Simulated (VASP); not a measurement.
# Ti3Sn (P6_3/mmc) in VASP: single point with PBEsol

Aim: the single point of Ti3Sn with PBEsol.

All numbers are computed with VASP 6.6.1; they aren't measurements. Logs are shortened: lines on timing, memory, paths and dates and some standing lists are left out, and cuts for length are marked.

## 1. The cell of the first run

The structure is hexagonal, space group P6_3/mmc (No. 194). The conventional cell has a = 5.839 Å, b = 5.839 Å, c = 4.701 Å, α = 90.00°, β = 90.00°, γ = 120.00°. Within 3.8 Å of Ti (site symmetry mm2) lie 8 Ti at 2.88 to 2.96 Å and 4 Sn at 2.91 to 2.92 Å. Within 3.8 Å of Sn (site symmetry -6m2) lie 12 Ti at 2.91 to 2.92 Å.

## 2. Single point, PBEsol

INCAR

```
PREC     = Accurate       # precision mode
ENCUT    = 550            # plane-wave cutoff, eV
EDIFF    = 1E-6           # SCF threshold, eV
ISMEAR   = 0              # smearing method
SIGMA    = 0.1            # smearing width, eV
LREAL    = False          # projectors in reciprocal space
LASPH    = True           # aspherical terms in the spheres
NELM     = 300            # most SCF steps
ALGO     = All            # electronic algorithm
ISIF     = 2              # what is computed and relaxed
LWAVE    = False          # write WAVECAR
LCHARG   = False          # write CHGCAR
GGA      = PS             # functional
NBANDS   = 60             # bands
GGA_COMPAT= False        
ISEARCH  = 1            
KPAR     = 4
```

KPOINTS

```
regular mesh
0
Gamma
  9 9 8
```

POSCAR

```
Ti3Sn
1.0
    5.8386660789      0.0000000000      0.0000000000
   -2.9193330394      5.0564331485      0.0000000000
    0.0000000000      0.0000000000      4.7013398161
Ti Sn
6 2
Direct
    0.1641389998      0.3282779997      0.7500000000
    0.6717220003      0.8358610002      0.7500000000
    0.1641389998      0.8358610002      0.7500000000
    0.8358610002      0.6717220003      0.2500000000
    0.3282779997      0.1641389998      0.2500000000
    0.8358610002      0.1641389998      0.2500000000
    0.6666666667      0.3333333333      0.7500000000
    0.3333333333      0.6666666667      0.2500000000
```

Potentials or basis: VASP PAW PBE potentials, release 64 (Ti_sv, Sn_d).

The run is started by

```console
> cat potpaw_PBE.64/Ti_sv/POTCAR potpaw_PBE.64/Sn_d/POTCAR > POTCAR
> mpirun -np 4 vasp_std > vasp.out
```

OUTCAR:

```text
PREC = Accurate
   ENCUT = 550
   EDIFF = 1E-6
   ISMEAR = 0
   LREAL = False
   LASPH = True
   NELM = 300
   ISIF = 2
   GGA = PS

 ion  position               nearest neighbor table
   1  0.164  0.328  0.750-   3 2.88   2 2.88   6 2.88   6 2.88   5 2.88   5 2.88   8 2.91   8 2.91
                             7 2.92   7 2.92
   2  0.672  0.836  0.750-   1 2.88   3 2.88   6 2.88   6 2.88   4 2.88   4 2.88   8 2.91   8 2.91
                             7 2.92   7 2.92
   3  0.164  0.836  0.750-   1 2.88   2 2.88   5 2.88   5 2.88   4 2.88   4 2.88   8 2.91   8 2.91
                             7 2.92   7 2.92
   4  0.836  0.672  0.250-   6 2.88   5 2.88   3 2.88   3 2.88   2 2.88   2 2.88   7 2.91   7 2.91
                             8 2.92   8 2.92
   5  0.328  0.164  0.250-   4 2.88   6 2.88   3 2.88   3 2.88   1 2.88   1 2.88   7 2.91   7 2.91
                             8 2.92   8 2.92
   6  0.836  0.164  0.250-   4 2.88   5 2.88   2 2.88   2 2.88   1 2.88   1 2.88   7 2.91   7 2.91
                             8 2.92   8 2.92
   7  0.667  0.333  0.750-   4 2.91   4 2.91   6 2.91   6 2.91   5 2.91   5 2.91   2 2.92   1 2.92
                             3 2.92   3 2.92   2 2.92   1 2.92
   8  0.333  0.667  0.250-   1 2.91   1 2.91   3 2.91   3 2.91   2 2.91   2 2.91   5 2.92   4 2.92
                             6 2.92   6 2.92   5 2.92   4 2.92

  LATTYP: Found a hexagonal cell.
 ALAT       =     5.8386660789
 C/A-ratio  =     0.8052078596

  Lattice vectors:

 A1 = (   5.8386660789,   0.0000000000,   0.0000000000)
 A2 = (  -2.9193330394,   5.0564331485,   0.0000000000)
 A3 = (   0.0000000000,   0.0000000000,   4.7013398161)

Analysis of symmetry for initial positions (statically):
=====================================================================
 Subroutine PRICEL returns:
 Original cell was already a primitive cell.

 Routine SETGRP: Setting up the symmetry group for a
 hexagonal supercell.

 Subroutine GETGRP returns: Found 24 space group operations
 (whereof 12 operations were pure point group operations)
 out of a pool of 24 trial point group operations.

The static configuration has the point symmetry D_3d.
 The point group associated with its full space group is D_6h.

Analysis of symmetry for dynamics (positions and initial velocities):
=====================================================================
 Subroutine PRICEL returns:
 Original cell was already a primitive cell.

 Routine SETGRP: Setting up the symmetry group for a
 hexagonal supercell.

 Subroutine GETGRP returns: Found 24 space group operations
 (whereof 12 operations were pure point group operations)
 out of a pool of 24 trial point group operations.

The dynamic configuration has the point symmetry D_3d.
 The point group associated with its full space group is D_6h.

 Subroutine INISYM returns: Found 24 space group operations
 (whereof 12 operations are pure point group operations),
 and found     1 'primitive' translations

----------------------------------------------------------------------------------------

                                     Primitive cell

  volume of cell :     138.7968

  direct lattice vectors                    reciprocal lattice vectors
     5.838666079  0.000000000  0.000000000     0.171271997  0.098883934  0.000000000
    -2.919333039  5.056433149  0.000000000     0.000000000  0.197767867  0.000000000
     0.000000000  0.000000000  4.701339816     0.000000000  0.000000000  0.212705322

  length of vectors
     5.838666079  5.838666079  4.701339816     0.197767867  0.197767867  0.212705322

  position of ions in fractional coordinates (direct lattice)
     0.164139000  0.328278000  0.750000000
     0.671722000  0.835861000  0.750000000
     0.164139000  0.835861000  0.750000000
     0.835861000  0.671722000  0.250000000
     0.328278000  0.164139000  0.250000000
     0.835861000  0.164139000  0.250000000
     0.666666667  0.333333333  0.750000000
     0.333333333  0.666666667  0.250000000

  ion indices of the primitive-cell ions
   primitive index   ion index
                 1           1
                 2           2
                 3           3
                 4           4
                 5           5
                 6           6
                 7           7
                 8           8

----------------------------------------------------------------------------------------

 KPOINTS: regular mesh

Automatic generation of k-mesh.
 Grid dimensions read from file:
 generate k-points for:    9    9    8

 Generating k-lattice:

  Cartesian coordinates                     Fractional coordinates (reciprocal lattice)
     0.019030222  0.010987104  0.000000000     0.111111111  0.000000000  0.000000000
     0.000000000  0.021974207  0.000000000     0.000000000  0.111111111  0.000000000
     0.000000000  0.000000000  0.026588165     0.000000000  0.000000000  0.125000000

  Length of vectors
     0.021974207  0.021974207  0.026588165

  Shift w.r.t. Gamma in fractional coordinates (k-lattice)
     0.000000000  0.000000000  0.000000000

 Subroutine IBZKPT returns following result:
 ===========================================

 Found     60 irreducible k-points:

 Following reciprocal coordinates:
            Coordinates               Weight
  0.000000  0.000000  0.000000      1.000000
  0.111111  0.000000  0.000000      6.000000
  0.222222 -0.000000  0.000000      6.000000
  0.333333  0.000000  0.000000      6.000000
  0.444444 -0.000000  0.000000      6.000000
  0.111111  0.111111  0.000000      6.000000
[... 16 lines left out ...]
  0.333333  0.222222  0.125000     24.000000
  0.333333  0.333333  0.125000      4.000000
 [... further k-points ...]
   k-points           NKPTS =     60   k-points in BZ     NKDIM =     60   number of bands    NBANDS=     60
   number of dos      NEDOS =    301   number of ions     NIONS =      8
   total plane-waves  NPLWV =  82944
   dimension x,y,z NGX =    48 NGY =   48 NGZ =   36
   dimension x,y,z NGXF=    96 NGYF=   96 NGZF=   72
   ions per type =               6   2
   NGX,Y,Z   is equivalent  to a cutoff of  13.67, 13.67, 12.73 a.u.
   NGXF,Y,Z  is equivalent  to a cutoff of  27.33, 27.33, 25.46 a.u.
 SYSTEM =  unknown system
   PREC   = accura    normal or accurate (medium, high low for compatibility)
   ISTART =      0    job   : 0-new  1-cont  2-samecut
   ICHARG =      2    charge: 1-file 2-atom 10-const
   ISPIN  =      1    spin polarized calculation?
   LNONCOLLINEAR =      F non collinear calculations
   LSORBIT =      F    spin-orbit coupling
   LASPH  =      T    aspherical Exc in radial PAW
   ENCUT  =  550.0 eV  40.42 Ry    6.36 a.u.  11.16 11.16  8.99*2*pi/ulx,y,z
   NELM   =    300;   NELMIN=  2; NELMDL= -5     # of ELM steps
   EDIFF  = 0.1E-05   stopping-criterion for ELM
   LREAL  =      F    real-space projection
   EDIFFG = 0.1E-04   stopping-criterion for IOM
   NSW    =      0    number of steps for IOM
   IBRION =     -1    ionic relax: 0-MD 1-quasi-New 2-CG
   NFREE  =      0    steps in history (QN), initial steepest desc. (CG)
   ISIF   =      2    stress and relaxation
   ISYM   =      2    0-nonsym 1-usesym 2-fastsym
   POTIM  = 0.5000    time-step for ionic-motion
   TEBEG  =    0.0;   TEEND  =   0.0 temperature during run
   PSTRESS=    0.0 pullay stress
   NELECT =     100.0000    total number of electrons
   NUPDOWN=      -1.0000    fix difference up-down
   EMIN   =  10.00;   EMAX   =-10.00  energy-range for DOS
   EFERMI =   0.00;   METHOD = LEGACY
   ISMEAR =     0;   SIGMA  =   0.10  broadening in eV -4-tet -1-fermi 0-gaus
   EFERMI_NEDOS =   21; number of points for ismear=-14 and -15
   IALGO  =     58    algorithm
   IMIX   =      4    mixing-type and parameters
     AMIX     =   0.40;   BMIX     =  1.00
     AMIX_MAG =   1.60;   BMIX_MAG =  1.00
  volume/ion in A,a.u.               =      17.35       117.08
  Fermi-wavevector in a.u.,A,eV,Ry     =   1.467625  2.773408 29.305887  2.153922
  Thomas-Fermi vector in A             =   2.583220
   LORBIT       =      0    0 simple, 1 ext, 2 COOP (PROOUT), +10 PAW based schemes
   GGA     = PS    functional components
   LHFCALC =     F    Hartree Fock is set to
   AEXX    =    0.0000 exact exchange contribution
   IVDW    =     0    specifies the selected vdW correction
   LEPSILON=     F    determine dielectric tensor
   LRPA    =     F    only Hartree local field effects (RPA)
 non-spin polarized calculation
 Gauss-broadening in eV      SIGMA  =   0.10
  energy-cutoff  :      550.00
  volume of cell :      138.80
 maximum number of plane-waves:      4096
 NGX is ok and might be reduce to    48
   NGX = 23   NGY = 23   NGZ = 17

 number of electron     100.0000000 magnetization

 number of electron      99.9999978 magnetization

 Free energy of the ion-electron system (eV)
  ---------------------------------------------------
  ext. energy  EPLUGINS =         0.00000000
  ---------------------------------------------------
  free energy    TOTEN  =       -61.34381806 eV

  energy without entropy =      -61.29988311  energy(sigma->0) =      -61.32185059

 E-fermi :   9.6856     XC(G=0): -11.9303

 val. band max:        9.6840686545   @ k =   0.4444  -0.0000   0.3750
 cond. band min:       9.6879535188   @ k =   0.0000   0.0000   0.3750
 fundamental gap:      0.0038848643
 Fermi energy:         9.6855525070

 k-point     1 :       0.0000    0.0000    0.0000
  band No.  band energies     occupation
      1     -46.8741      2.00000
      2     -46.7891      2.00000
      3     -46.7891      2.00000
      4     -46.7787      2.00000
      5     -46.7429      2.00000
      6     -46.7429      2.00000
[... 52 lines left out ...]
     59      11.7470      0.00000
     60      11.9575      0.00000

 k-point     2 :       0.1111    0.0000    0.0000
  band No.  band energies     occupation
      1     -46.8722      2.00000
      2     -46.7911      2.00000
      3     -46.7891      2.00000
      4     -46.7778      2.00000
      5     -46.7437      2.00000
      6     -46.7429      2.00000
[... 1375 lines left out ...]
     59      11.5939      0.00000
     60      11.7715      0.00000

 k-point    24 :       0.3333    0.3333    0.1250
  band No.  band energies     occupation
      1     -46.8447      2.00000
      2     -46.8040      2.00000
      3     -46.8040      2.00000
      4     -46.7574      2.00000
      5     -46.7535      2.00000
      6     -46.7535      2.00000
[... 52 lines left out ...]
     59      11.5623      0.00000
     60      11.7531      0.00000

 [... further k-points ...]

------------------------ aborting loop because EDIFF is reached ----------------------------------------

  FORCE on cell =-STRESS in cart. coord.  units (eV):
  Direction    XX          YY          ZZ          XY          YZ          ZX
  --------------------------------------------------------------------------------------
  -------------------------------------------------------------------------------------
  Total       -0.0339532     -0.0339532     -0.0390498     -0.0000000      0.0000000      0.0000000
  in kB       -0.3919334     -0.3919334     -0.4507648     -0.0000000      0.0000000      0.0000000
  external PRESSURE =      -0.4115439 kB  Pullay stress =       0.0000000 kB

 VOLUME and BASIS-vectors are now :
 -----------------------------------------------------------------------------
  energy-cutoff  :      550.00
  volume of cell :      138.80
      direct lattice vectors                 reciprocal lattice vectors
     5.838666079  0.000000000  0.000000000     0.171271997  0.098883934  0.000000000
    -2.919333039  5.056433149  0.000000000     0.000000000  0.197767867  0.000000000
     0.000000000  0.000000000  4.701339816     0.000000000  0.000000000  0.212705322

 POSITION                                       TOTAL-FORCE (eV/Angst)
 -----------------------------------------------------------------------------------
     -0.00000      1.65992      3.52600        -0.000000     -0.008966     -0.000000
      1.48180      4.22648      3.52600         0.007764      0.004483      0.000000
     -1.48180      4.22648      3.52600        -0.007764      0.004483      0.000000
      2.91933      3.39652      1.17533         0.000000      0.008966      0.000000
      1.43753      0.82996      1.17533        -0.007764     -0.004483     -0.000000
      4.40114      0.82996      1.17533         0.007764     -0.004483      0.000000
      2.91933      1.68548      3.52600        -0.000000     -0.000000      0.000000
     -0.00000      3.37096      1.17533        -0.000000      0.000000      0.000000
 -----------------------------------------------------------------------------------
    total drift:                               -0.000001      0.000000     -0.000000

  FREE ENERGIE OF THE ION-ELECTRON SYSTEM (eV)
  ---------------------------------------------------
  free  energy   TOTEN  =       -61.3438180575 eV

  energy  without entropy=      -61.2998831334  energy(sigma->0) =      -61.32185060
```

Wall time 2.8 min (4 MPI ranks of Intel Xeon 6975P-C (Granite Rapids), shared host); peak memory 1 GiB.

Results:

```yaml
Free_energy: -61.3438 eV
Pressure: 0.0 GPa
Largest_force: 0.009 eV/Å
Band_gap_on_the_k_mesh: zero (bands 50 and 51 overlap by 0.47 eV)
```

Forces on the atoms (eV/Å):
```
Ti   0.000 -0.009  0.000
Ti   0.008  0.004  0.000
Ti  -0.008  0.004  0.000
Ti   0.000  0.009  0.000
Ti  -0.008 -0.004  0.000
Ti   0.008 -0.004  0.000
Sn   0.000  0.000  0.000
Sn   0.000  0.000  0.000
```

Caveat: the PAW data sets were made with another functional, which shifts forces and pressure a little; spin-orbit coupling is left out, which moves the levels of the heavy elements.
